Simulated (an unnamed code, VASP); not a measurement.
## ZrS2: VASP beside the unnamed code

Aim: how closely do two programs agree when they are given the same cell, functional and k mesh? The cell is taken from a series of VASP runs on this material, whose earlier steps may have relaxed, scaled or displaced it; both programs get it as it stands.

Method: plane waves, with VASP 6.6.1 beside it; zone-centre phonons at LDA, in the unnamed code.

**1. Starting point**

Symmetry: P-3m1, No. 164, trigonal system. Conventional cell: a = 3.597 Å, b = 3.597 Å, c = 5.638 Å, α = 90.00°, β = 90.00°, γ = 120.00°. Nearest to Zr lie 6 S at 2.53 Å. Nearest to S lie 3 Zr at 2.53 Å. Farther neighbours and most contacts between anions are not listed.

**2. The unnamed code: zone-centre phonons, LDA**

The unnamed code runs on its default PAW (the set named soft_2) files.

Second derivatives magnify differences that forces hide, and they need a tight electronic threshold.

input.yaml reads:

```yaml
crystal:
  lattice:
    - [3.5966048044, 0.0, 0.0]
    - [-1.7983024022, 3.1147511279, 0.0]
    - [0.0, 0.0, 5.6381055781]
  atoms:
    - { symbol: Zr, position: [0.0, 0.0, 0.0] }
    - { symbol: S, position: [0.66666667, 0.33333333, 0.7424126878] }
    - { symbol: S, position: [0.33333333, 0.66666667, 0.2575873122] }
hamiltonian:
  xc: lda
  pseudopotentials: { kind: paw }
kpoints:
  mp_grid: { grid: [7, 7, 4] }
scf:
  occupations: { method: fixed }
phonons:
  method: dfpt
  qpoints: [[0, 0, 0]]
  dielectric: true
  rigid_motions: translations
```

On the command line:

```sh
> dft run input.yaml --threads 4 --pin off --max-ram 9216MiB --backend cpu --events-out ev --progress --plain --runs-dir out
```

Numbers of over 12 decimals in the logs are rounded to 6 here.

The log of the run:

```text
Engine: dft, aarch64-unknown-linux-gnu
Pseudopotentials: kind: paw
Pseudopotential: Zr, paw, valence charge 12, recommended cutoff 420 eV (normal), Zr.paw
Pseudopotential: S, paw, valence charge 6, recommended cutoff 420 eV (normal), S.paw
Functional definition: SPW92
  exchange = slater_x
  correlation = pw_c
Crystal: 3 atoms, lattice volume = 63.161 Å³
Basis set: ecut = 420 eV, 1231 PW (Γ), exchange–correlation on 50×50×80 points (8 copies of the dense FFT grid, shifted against one another)
Bands: 16, of which v1, the nominal top of the filled ones, is band 12 counted from 1 (11 counted from 0)
Symmetry: 12 space group operations
k-points: 60 of 196 (irreducible under 2 space group operations, time reversal used)
Non-local potential: Zr, projectors of the file, l = 0: 3, l = 1: 2, l = 2: 2, l = 3: 2
Non-local potential: S, projectors of the file, l = 0: 2, l = 1: 2, l = 2: 2
PAW form: soft (Blöchl's): semilocal exchange-correlation on the pseudo side does not see the compensation charge
PAW frozen core: Zr, regenerated for the run's functional, and the local potential with it (the file was generated under x = pbe(κ = 0.804, μ = 0.219515), c = pbe(β = 0.066725))
PAW frozen core: S, regenerated for the run's functional, and the local potential with it (the file was generated under x = pbe(κ = 0.804, μ = 0.219515), c = pbe(β = 0.066725))
PAW one-centre angular grid: Zr, 590 points (default); XC on 64 Gauss nodes
PAW one-centre angular grid: S, 110 points (default); XC on 64 Gauss nodes
Initial density: superposition of atomic densities (neutral atoms: chi_scale 0, normalization atom), corrected by the library's trained network
Initial wavefunctions: pseudopotential atomic-orbital guess
Functional: x = slater, c = lda
SCF iter   1: F=—  HF=-5821.277626 eV  |F-HF|=—  |Δ(HF+E_count)|=         —  Δρ=6.49e-3  dr2=3.74e-2  ethr=1.77e-3  ⟨swp⟩=4.7  Hψ=4696  notcnv=0  defer=93
preconditioner: auto → Resta (q_TF=auto, 2.322 Å⁻¹)  ε∞=6.6  [insulator: Δε(μ)=0.442 eV  Ē_g=7.881 eV  n_scr=22 (ndim 8)  ℏωp=18.7 eV  f_vac=0.007  ε∞_Penn≈6.6]
SCF iter   2: F=—  HF=-5821.270881 eV  |F-HF|=—  |Δ(HF+E_count)|=   6.74e-3  Δρ=2.95e-3  dr2=2.71e-3  ethr=1.56e-4  ⟨swp⟩=2.0  Hψ=1558  notcnv=0  defer=120
SCF iter   3: F=—  HF=-5821.270422 eV  |F-HF|=—  |Δ(HF+E_count)|=   4.59e-4  Δρ=1.27e-3  dr2=6.41e-4  ethr=1.13e-5  ⟨swp⟩=1.0  Hψ=960  notcnv=0  defer=120
SCF iter   4: F=—  HF=-5821.270337 eV  |F-HF|=—  |Δ(HF+E_count)|=   8.55e-5  Δρ=1.36e-4  dr2=2.15e-5  ethr=2.67e-6  ⟨swp⟩=1.6  Hψ=1194  notcnv=0
SCF iter   5: F=—  HF=-5821.270338 eV  |F-HF|=—  |Δ(HF+E_count)|=   1.14e-6  Δρ=3.62e-5  dr2=9.97e-7  ethr=8.98e-8  ⟨swp⟩=2.4  Hψ=1442  notcnv=0
SCF iter   6: F=—  HF=-5821.270337 eV  |F-HF|=—  |Δ(HF+E_count)|=   2.45e-7  Δρ=5.27e-6  dr2=2.40e-8  ethr=4.15e-9  ⟨swp⟩=2.0  Hψ=1408  notcnv=0
SCF iter   7: F=—  HF=-5821.270337 eV  |F-HF|=—  |Δ(HF+E_count)|=   9.49e-9  Δρ=1.03e-6  dr2=9.46e-10  ethr=1.00e-10  ⟨swp⟩=2.4  Hψ=1461  notcnv=0
SCF iter   8: F=-5821.270337 eV  HF=-5821.270337 eV  |F-HF|=0.00e0  |Δ(HF+E_count)|=  2.76e-10  Δρ=2.38e-7  dr2=4.08e-11  ethr=1.00e-12  ⟨swp⟩=7.0  Hψ=5344  notcnv=0
SCF 1 converged in 8 iterations: F = -5821.270337 eV  dr2 = 4.08e-11
  greatest PAW one-centre occupation: 0.997 electrons in one spin orbital (limit 2), on the Zr atom at site 0 (counted from 0), in its partial waves of l = 0
NSCF: frozen V_eff on 23 k-points
DFPT response loops at Γ: preconditioner auto → Resta (q_TF=auto, 2.322 Å⁻¹)  ε∞=10.8 (no band partly filled); β = 1.00, the filter's whole step (`scf.mixing.beta` (0.50) is not read by the response loops at its default; to damp them type it under 1.00, their step now; it binds the ground state too); Broyden in place of MSR1
── the response to a field inside a basis, on 12×12×8 k-points: an SCF that follows is theirs, and a resumed run solves both again ──
Bands: 13, of which v1, the nominal top of the filled ones, is band 12 counted from 1 (11 counted from 0)
k-points: 312 of 1152 (irreducible under 4 space group operations)
Initial density: handed on by an earlier stage of this run
Initial wavefunctions: pseudopotential atomic-orbital guess (no wavefunctions were taken with the density)
Eigensolver: Dense (312 Hₖ)
SCF iter   1: F=—  HF=-5821.274339 eV  |F-HF|=—  |Δ(HF+E_count)|=         —  Δρ=2.79e-4  dr2=7.94e-5  ethr=1.00e-1
preconditioner: auto → Resta (q_TF=auto, 2.322 Å⁻¹)  ε∞=9.7  [insulator: Δε(μ)=0.552 eV  Ē_g=6.319 eV  n_scr=22 (ndim 8)  ℏωp=18.7 eV  f_vac=0.004  ε∞_Penn≈9.7]
SCF iter   2: F=—  HF=-5821.274321 eV  |F-HF|=—  |Δ(HF+E_count)|=   1.77e-5  Δρ=1.06e-4  dr2=4.92e-6  ethr=3.31e-7
SCF iter   3: F=—  HF=-5821.274320 eV  |F-HF|=—  |Δ(HF+E_count)|=   1.10e-6  Δρ=4.38e-5  dr2=8.01e-7  ethr=2.05e-8
SCF iter   4: F=-5821.274320 eV  HF=-5821.274320 eV  |F-HF|=8.59e-10  |Δ(HF+E_count)|=   1.67e-7  Δρ=4.69e-6  dr2=1.27e-8  ethr=3.34e-9
SCF 1 converged in 4 iterations: F = -5821.274320 eV  dr2 = 1.27e-8
DFPT response loops at Γ: preconditioner auto → Resta (q_TF=auto, 2.322 Å⁻¹)  ε∞=10.4 (no band partly filled); β = 1.00, the filter's whole step (`scf.mixing.beta` (0.50) is not read by the response loops at its default; to damp them type it under 1.00, their step now; it binds the ground state too); Broyden in place of MSR1
WARN: field response: ε∞ stands inside a basis, on 12×12×8 points; the force constants stand on the 7×7×4 k-mesh, whose period is 10.60 times the interband length at k = (0.0000, 0.0000, 0.0000), direct gap 1.271 eV, under 14: take them and everything formed from them as unconverged, and compare with a denser kpoints.mp_grid
SCF converged after 8 iterations
Free energy (F): -5821.270337 eV
Harris-Foulkes:  -5821.270337 eV  (|F-HF|=0.00e0)
Internal energy: -5821.270337 eV  (E = F + TS)
E sigma→0 (E₀):  -5821.270337 eV
Fermi energy:    8.116038 eV
--- Per-component energies (eV) ---
  E_band       = -145.947833
  E_kinetic    = 549.905175
  E_local      = -1198.058039  (includes V_loc(G=0)·N_el)
  E_nonlocal   = 141.044736
  E_hartree    = 411.517930
  E_xc         = -354.620106
  E_vxc        = -368.140447  (∫ρ·V_xc dr)
  E_paw        = -3986.190808  (= ΣΔE_a)
  E_vpaw       = -93.735079  (= ΣTr[D̂ρ^β])
  E_aug_tail   = 0.000025  (compensation charges beyond the density's cutoff)
  E_ewald      = -1385.546046
  E_core_change = 0.676796  (= ΣΔE_core)
  E_smearing   = -0.000000  (= −TS)
  E_closure    = -0.000000  (closes the sum)
  Σ components = -5821.270337   (vs F -5821.270337, Δ=0.00e0)
--- Band table (eV; the first three rows and the last of 60) ---
  k-point 0: bands = [... 8 lower, 5.0017, 7.8586, 7.8586, 8.1160, 9.3870, 9.3870, 10.0745, 12.7223]
  k-point 1: bands = [... 8 lower, 5.0351, 7.0162, 7.7366, 7.7366, 9.3559, 9.3559, 10.4135, 13.0221]
  k-point 2: bands = [... 8 lower, 5.0704, 5.7147, 7.6196, 7.6196, 9.3236, 9.3236, 10.5448, 13.3558]
  k-point 59: bands = [... 8 lower, 5.2054, 5.6712, 5.8589, 6.4857, 9.6404, 10.4461, 11.4978, 12.8567]
--- Phonons (Γ-DFPT): 4 representative perturbations + reference, on 60 of 196 k-points (Σ response iterations 12) ---
  k mesh reduced under 2 symmetry operations, with k and −k counted as one. Each operation leaves every solved perturbation unchanged. A smaller set is not considered because the run solves the response to a homogeneous field
  ASR residual: 1.919e-4 → 0.000e0 eV/Å²; symmetrization residual: 2.242e-6 eV/Å²
  ASR residual per site (eV/Å²): 1.92e-4 5.54e-5 5.54e-5
  Γ frequencies (cm⁻¹): 0.00 0.00 0.00 158.01 158.01 254.61 254.61 321.17 325.71
  ε∞ (high-frequency dielectric tensor):
       13.187626     0.000000     0.000000
        0.000000    13.187626    -0.000000
        0.000000    -0.000000     7.590837
  ε⁰ (static dielectric tensor: ions relaxed, cell fixed):
       54.191504     0.000000     0.000000
        0.000000    54.191504     0.000000
        0.000000     0.000000     8.573209
  ε⁰ − ε∞ (ionic part):
       41.003878     0.000000     0.000000
        0.000000    41.003878     0.000000
        0.000000     0.000000     0.982372
  softest optical mode at Γ: 158.01 cm⁻¹; the repairs (sum rule, projections) moved no ω² at Γ by more than (0.86 cm⁻¹)²
  Born effective charges Z* (e; rows j = field, columns β = displacement):
    site 0:
         7.03412    0.00000    0.00000
         0.00000    7.03412    0.00000
         0.00000    0.00000    2.24434
    site 1:
        -3.51706    0.00000   -0.00000
         0.00000   -3.51706   -0.00000
        -0.00000   -0.00000   -1.12217
    site 2:
        -3.51706   -0.00000    0.00000
        -0.00000   -3.51706   -0.00000
         0.00000   -0.00000   -1.12217
  Z* charge neutrality: 5.253e-3 e pre-enforcement
  solved inside a basis spanned on kpoints, on 12×12×8 k-points, its susceptibility summed on 18×18×10: ε∞ is read to err by 5.8e-2, Z* by 6.7e-2 e (field_mesh: kpoints solves on kpoints); Z* is corrected for what the basis lacks
  optical modes at Γ without the LO–TO term, one row a degenerate level:
      ω (cm⁻¹)  modes    IR ((D/Å)²/amu)
        158.01      2            60.6328
        254.61      2             0.0000
        321.17      1             0.0000
        325.71      1             3.0863
  optical modes at Γ + LO–TO along q̂ = [1.0000, 0.0000, 0.0000]:
      ω (cm⁻¹)  modes    IR ((D/Å)²/amu)
        158.01      1            30.3164
        254.61      2             0.0000
[...]
optical modes at Γ + LO–TO along q̂ = [0.0000, 1.0000, 0.0000]:
      ω (cm⁻¹)  modes    IR ((D/Å)²/amu)
[...]
254.61      2             0.0000
        320.31      1            30.3164
        321.17      1             0.0000
        325.71      1             3.0863
  optical modes at Γ + LO–TO along q̂ = [0.0000, 0.0000, 1.0000]:
      ω (cm⁻¹)  modes    IR ((D/Å)²/amu)
        158.01      2            60.6328
        254.61      2             0.0000
        321.17      1             0.0000
        346.15      1             3.0863
--- Phonons (arbitrary-q DFPT): 1 explicit q-point ---
  q = [0, 0, 0] (of the zone-centre solve; hermiticity 2.83e-7, symmetrization 8.72e-8): -0.00 0.00 0.00 158.01 158.01 254.61 254.61 321.17 325.71
  sum rule: each row above includes the acoustic sum rule's correction from the zone centre's row sums; it moved no ω² by more than (0.76 cm⁻¹)²
```

Elapsed: 53 s, on 4 threads of Arm Neoverse V1, shared host; peak memory 1.2 GiB; 3.4 min of CPU time.

Reading the cycles: dr2 is the Hartree energy of the density residual (eV), the measure of convergence; HF is the Harris–Foulkes estimate of the energy, which meets the free energy F at convergence.

(Part 1 of 3 ends here.)

[Lines on the potential files, build, host, timing and source positions are cut from VASP's logs without a mark.]

[Logs are printed without paths, hosts, clocks, repeated set-up lines and the standing remarks that a program may print on its own settings, such as how far it seeks lower states.]

[Hosts, paths, dates, database ids (printed as entryN), source tags and the programs' standing remarks are cut or masked in the printed files.]
